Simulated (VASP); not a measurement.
# ScAg2 (I4/mmm) in VASP: a series of runs

ScAg2 is run at these levels: PBEsol; tasks: single point.

Everything below comes from runs of VASP 6.6.1. Logs are shortened: lines on timing, memory, paths and dates and some standing lists are left out, and cuts for length are marked.

## (1) The cell of the first run

Symmetry: I4/mmm, No. 139, tetragonal system. Conventional cell: a = 3.544 Å, b = 3.544 Å, c = 8.879 Å, α = 90.00°, β = 90.00°, γ = 90.00°. Within 3.8 Å of Sc (site symmetry 4/mmm) lie 10 Ag at 2.91 to 2.96 Å and 4 Sc at 3.54 Å. Within 3.8 Å of Ag (site symmetry 4mm) lie 9 Ag at 2.91 to 3.54 Å and 5 Sc at 2.91 to 2.96 Å.

## (2) Single point, PBEsol

INCAR reads:

```
SYSTEM = ScAg2
  ALGO = Fast
  EDIFF = 1E-6
  ENCUT = 520
  GGA = PS
  ISIF = 2
  ISMEAR = 0
  LASPH = .TRUE.
  LCHARG = .TRUE.
  LELF = .TRUE.
  LREAL = .FALSE.
  LVHAR = .TRUE.
  LWAVE = .FALSE.
  NBANDS = 24
  NELM = 100
  PREC = Accurate
  SIGMA = 0.1
```

KPOINTS reads:

```
k-points
0
G
  16 16 16
  0 0 0
```

POSCAR reads:

```
ScAg2
1.0
   -1.7719107281      1.7719107281      4.4394723054
    1.7719107281     -1.7719107281      4.4394723054
    1.7719107281      1.7719107281     -4.4394723054
Sc Ag
1 2
Direct
    0.0000000000      0.0000000000      0.0000000000
    0.6667151341      0.6667151341      0.0000000000
    0.3332848659      0.3332848659      0.0000000000
```

Potentials or basis: VASP PAW PBE potentials, release 64 (Sc_sv, Ag).

Launch:

```sh
$ cat potpaw_PBE.64/Sc_sv/POTCAR potpaw_PBE.64/Ag/POTCAR > POTCAR
$ mpirun -np 1 vasp_std > vasp.out
```

OUTCAR:

```text
SYSTEM = ScAg2
   EDIFF = 1E-6
   ENCUT = 520
   GGA = PS
   ISIF = 2
   ISMEAR = 0
   LASPH = .TRUE.
   LREAL = .FALSE.
   NELM = 100
   PREC = Accurate

 ion  position               nearest neighbor table
   1  0.000  0.000  0.000-   2 2.91   2 2.91   2 2.91   3 2.91   2 2.91   3 2.91   3 2.91   3 2.91
                             2 2.96   3 2.96
   2  0.667  0.667  0.000-   3 2.91   3 2.91   3 2.91   3 2.91   1 2.91   1 2.91   1 2.91   1 2.91
                             1 2.96   3 2.96
   3  0.333  0.333  0.000-   2 2.91   2 2.91   2 2.91   2 2.91   1 2.91   1 2.91   1 2.91   1 2.91
                             1 2.96   2 2.96

  LATTYP: Found a body centered tetragonal cell.
 ALAT       =     3.5438214562
 C/A-ratio  =     2.5054717684

  Lattice vectors:

 A1 = (  -1.7719107281,   1.7719107281,   4.4394723054)
 A2 = (   1.7719107281,  -1.7719107281,   4.4394723054)
 A3 = (   1.7719107281,   1.7719107281,  -4.4394723054)

Analysis of symmetry for initial positions (statically):
=====================================================================
 Subroutine PRICEL returns:
 Original cell was already a primitive cell.

 Routine SETGRP: Setting up the symmetry group for a
 body centered tetragonal supercell.

 Subroutine GETGRP returns: Found 16 space group operations
 (whereof 16 operations were pure point group operations)
 out of a pool of 16 trial point group operations.

The static configuration has the point symmetry D_4h.

Analysis of symmetry for dynamics (positions and initial velocities):
=====================================================================
 Subroutine PRICEL returns:
 Original cell was already a primitive cell.

 Routine SETGRP: Setting up the symmetry group for a
 body centered tetragonal supercell.

 Subroutine GETGRP returns: Found 16 space group operations
 (whereof 16 operations were pure point group operations)
 out of a pool of 16 trial point group operations.

The dynamic configuration has the point symmetry D_4h.

 Subroutine INISYM returns: Found 16 space group operations
 (whereof 16 operations are pure point group operations),
 and found     1 'primitive' translations

----------------------------------------------------------------------------------------

                                     Primitive cell

[... 84 lines left out ...]
   ISTART =      0    job   : 0-new  1-cont  2-samecut
   ICHARG =      2    charge: 1-file 2-atom 10-const
   ISPIN  =      1    spin polarized calculation?
   LNONCOLLINEAR =      F non collinear calculations
   LSORBIT =      F    spin-orbit coupling
   LASPH  =      T    aspherical Exc in radial PAW
   ENCUT  =  520.0 eV  38.22 Ry    6.18 a.u.   9.48  9.48  9.48*2*pi/ulx,y,z
   NELM   =    100;   NELMIN=  2; NELMDL= -5     # of ELM steps
   EDIFF  = 0.1E-05   stopping-criterion for ELM
   LREAL  =      F    real-space projection
   EDIFFG = 0.1E-04   stopping-criterion for IOM
   NSW    =      0    number of steps for IOM
   IBRION =     -1    ionic relax: 0-MD 1-quasi-New 2-CG
   NFREE  =      0    steps in history (QN), initial steepest desc. (CG)
   ISIF   =      2    stress and relaxation
   ISYM   =      2    0-nonsym 1-usesym 2-fastsym
   POTIM  = 0.5000    time-step for ionic-motion
   TEBEG  =    0.0;   TEEND  =   0.0 temperature during run
   PSTRESS=    0.0 pullay stress
   NELECT =      33.0000    total number of electrons
   NUPDOWN=      -1.0000    fix difference up-down
   EMIN   =  10.00;   EMAX   =-10.00  energy-range for DOS
   EFERMI =   0.00;   METHOD = LEGACY
   ISMEAR =     0;   SIGMA  =   0.10  broadening in eV -4-tet -1-fermi 0-gaus
   EFERMI_NEDOS =   21; number of points for ismear=-14 and -15
   IALGO  =     68    algorithm
   IMIX   =      4    mixing-type and parameters
     AMIX     =   0.40;   BMIX     =  1.00
     AMIX_MAG =   1.60;   BMIX_MAG =  1.00
  volume/ion in A,a.u.               =      18.58       125.42
  Fermi-wavevector in a.u.,A,eV,Ry     =   1.374531  2.597487 25.705962  1.889335
  Thomas-Fermi vector in A             =   2.499949
   LORBIT       =      0    0 simple, 1 ext, 2 COOP (PROOUT), +10 PAW based schemes
   GGA     = PS    functional components
   LHFCALC =     F    Hartree Fock is set to
   AEXX    =    0.0000 exact exchange contribution
   IVDW    =     0    specifies the selected vdW correction
   LEPSILON=     F    determine dielectric tensor
   LRPA    =     F    only Hartree local field effects (RPA)
 non-spin polarized calculation
 RMM-DIIS sequential band-by-band and
 Gauss-broadening in eV      SIGMA  =   0.10
  energy-cutoff  :      520.00
  volume of cell :       55.75
 maximum number of plane-waves:      1541
 NGX is ok and might be reduce to    40
   NGX = 19   NGY = 19   NGZ = 19

 number of electron      32.9999998 magnetization

 Free energy of the ion-electron system (eV)
  ---------------------------------------------------
  ext. energy  EPLUGINS =         0.00000000
  ---------------------------------------------------
  free energy    TOTEN  =       -14.21098007 eV

  energy without entropy =      -14.20556602  energy(sigma->0) =      -14.20827305

 E-fermi :   6.9881     XC(G=0): -11.6987

 val. band max:        6.9844921368   @ k =  -0.1875   0.3125   0.0625
 cond. band min:       6.9883940510   @ k =   0.1875   0.1875   0.1250
 fundamental gap:      0.0039019142
 Fermi energy:         6.9881127586

 k-point     1 :       0.0000    0.0000    0.0000
  band No.  band energies     occupation
      1     -42.7241      2.00000
      2     -21.4459      2.00000
      3     -21.3920      2.00000
      4     -21.3920      2.00000
      5      -0.2369      2.00000
      6       1.2278      2.00000
[... 637 lines left out ...]
     23      15.1804      0.00000
     24      15.8181      0.00000

 [... further k-points ...]
[... 5 lines left out ...]
  --------------------------------------------------------------------------------------
  -------------------------------------------------------------------------------------
  Total       -1.0368840     -1.0368840     -1.0357184      0.0000000      0.0000000     -0.0000000
  in kB      -29.7965342    -29.7965342    -29.7630365      0.0000000      0.0000000     -0.0000000
  external PRESSURE =     -29.7853683 kB  Pullay stress =       0.0000000 kB

 VOLUME and BASIS-vectors are now :
 -----------------------------------------------------------------------------
  energy-cutoff  :      520.00
  volume of cell :       55.75
      direct lattice vectors                 reciprocal lattice vectors
    -1.771910728  1.771910728  4.439472305     0.000000000  0.282181259  0.112625998
     1.771910728 -1.771910728  4.439472305     0.282181259  0.000000000  0.112625998
     1.771910728  1.771910728 -4.439472305     0.282181259  0.282181259  0.000000000

 POSITION                                       TOTAL-FORCE (eV/Angst)
 -----------------------------------------------------------------------------------
      0.00000      0.00000      0.00000         0.000000      0.000000      0.000000
      0.00000      0.00000      5.91973         0.000000      0.000000      0.008033
      0.00000      0.00000      2.95922        -0.000000     -0.000000     -0.008033
 -----------------------------------------------------------------------------------
    total drift:                               -0.000000      0.000000     -0.000000

  FREE ENERGIE OF THE ION-ELECTRON SYSTEM (eV)
  ---------------------------------------------------
  free  energy   TOTEN  =       -14.2109800718 eV

  energy  without entropy=      -14.2055660207  energy(sigma->0) =      -14.20827305
```

It took 30 min on 1 thread of Intel Xeon 8259CL, shared host; peak memory 0.59 GiB.

What came out:

```
Free energy            : -14.2110 eV
Pressure               : -3.0 GPa
Largest force          : 0.008 eV/Å
Band gap on the k mesh : zero (an odd number of electrons rules out a gap without spin polarisation)
```

Forces on the atoms (eV/Å):
```
Sc   0.000  0.000  0.000
Ag   0.000  0.000  0.008
Ag   0.000  0.000 -0.008
```

Levels at points of the mesh, in eV from the Fermi level:
```csv
k point,band 14,band 15,band 16,band 17,band 18,band 19
"(0.00, 0.00, 0.00)",-4.63,-3.92,-0.82,0.70,1.33,1.33
"(0.50, 0.00, 0.00)",-3.84,-2.95,-2.23,0.48,0.50,1.37
"(0.50, 0.50, 0.00)",-4.10,-1.82,-1.03,-0.63,1.38,1.41
"(0.50, 0.50, 0.50)",-4.25,-4.10,-3.41,0.72,2.13,2.16
```

Caveat: the PAW data sets were made with another functional, which shifts forces and pressure a little.

## (3) Single point, PBEsol

This run uses another cell than the first one, of 14.99 Å³/atom.

INCAR reads:

```
SYSTEM = ScAg2
PREC = Accurate
ENCUT = 520
EDIFF = 1E-6
ISMEAR = 0
SIGMA = 0.1
LREAL = .False.
LASPH = .True.
NELM = 80
ALGO = Fast
ISIF = 2
LWAVE = .False.
LCHARG = .False.
GGA = PS
NBANDS = 24
```

KPOINTS reads:

```
Automatic mesh
0
Gamma
  18 18 18
  0 0 0
```

POSCAR reads:

```
ScAg2
1.0
   -1.6389498229      1.6389498229      4.1854918331
    1.6389498229     -1.6389498229      4.1854918331
    1.6389498229      1.6389498229     -4.1854918331
Sc Ag
1 2
Direct
    0.0000000000      0.0000000000      0.0000000000
    0.6668060343      0.6668060343      0.0000000000
    0.3331939657      0.3331939657      0.0000000000
```

Potentials or basis: VASP PAW PBE potentials, release 64 (Sc_sv, Ag).

Launch:

```sh
$ cat potpaw_PBE.64/Sc_sv/POTCAR potpaw_PBE.64/Ag/POTCAR > POTCAR
$ mpirun -np 1 vasp_std > vasp.out
```

It took 32 min on 1 thread of Intel Xeon 8259CL, shared host; peak memory 0.6 GiB.

Results (log left out):

```yaml
Free_energy: -13.5149 eV
Pressure: 29.9 GPa
Largest_force: 0.019 eV/Å
Band_gap_on_the_k_mesh: zero (an odd number of electrons rules out a gap without spin polarisation)
```

Forces in eV/Å, atoms in the order of the input:
```
Sc   0.000  0.000  0.000
Ag   0.000  0.000  0.019
Ag   0.000  0.000 -0.019
```

Levels at points of the mesh, in eV from the Fermi level:
| k point | band 13 | band 14 | band 15 | band 16 | band 17 | band 18 | band 19 | band 20 |
| --- | --- | --- | --- | --- | --- | --- | --- | --- |
| (0.00, 0.00, 0.00) | -5.22 | -5.22 | -4.30 | -1.11 | 0.79 | 1.55 | 1.55 | 3.29 |
| (0.50, 0.00, 0.00) | -4.87 | -4.17 | -3.30 | -2.15 | 0.50 | 0.60 | 1.62 | 2.25 |
| (0.50, 0.50, 0.00) | -4.59 | -4.54 | -2.09 | -1.57 | -0.76 | 1.74 | 1.92 | 3.98 |
| (0.50, 0.50, 0.50) | -4.80 | -4.80 | -4.57 | -3.64 | 0.73 | 2.75 | 2.75 | 2.77 |

Caveat: the cell stands under pressure; the PAW data sets were made with another functional, which shifts forces and pressure a little.
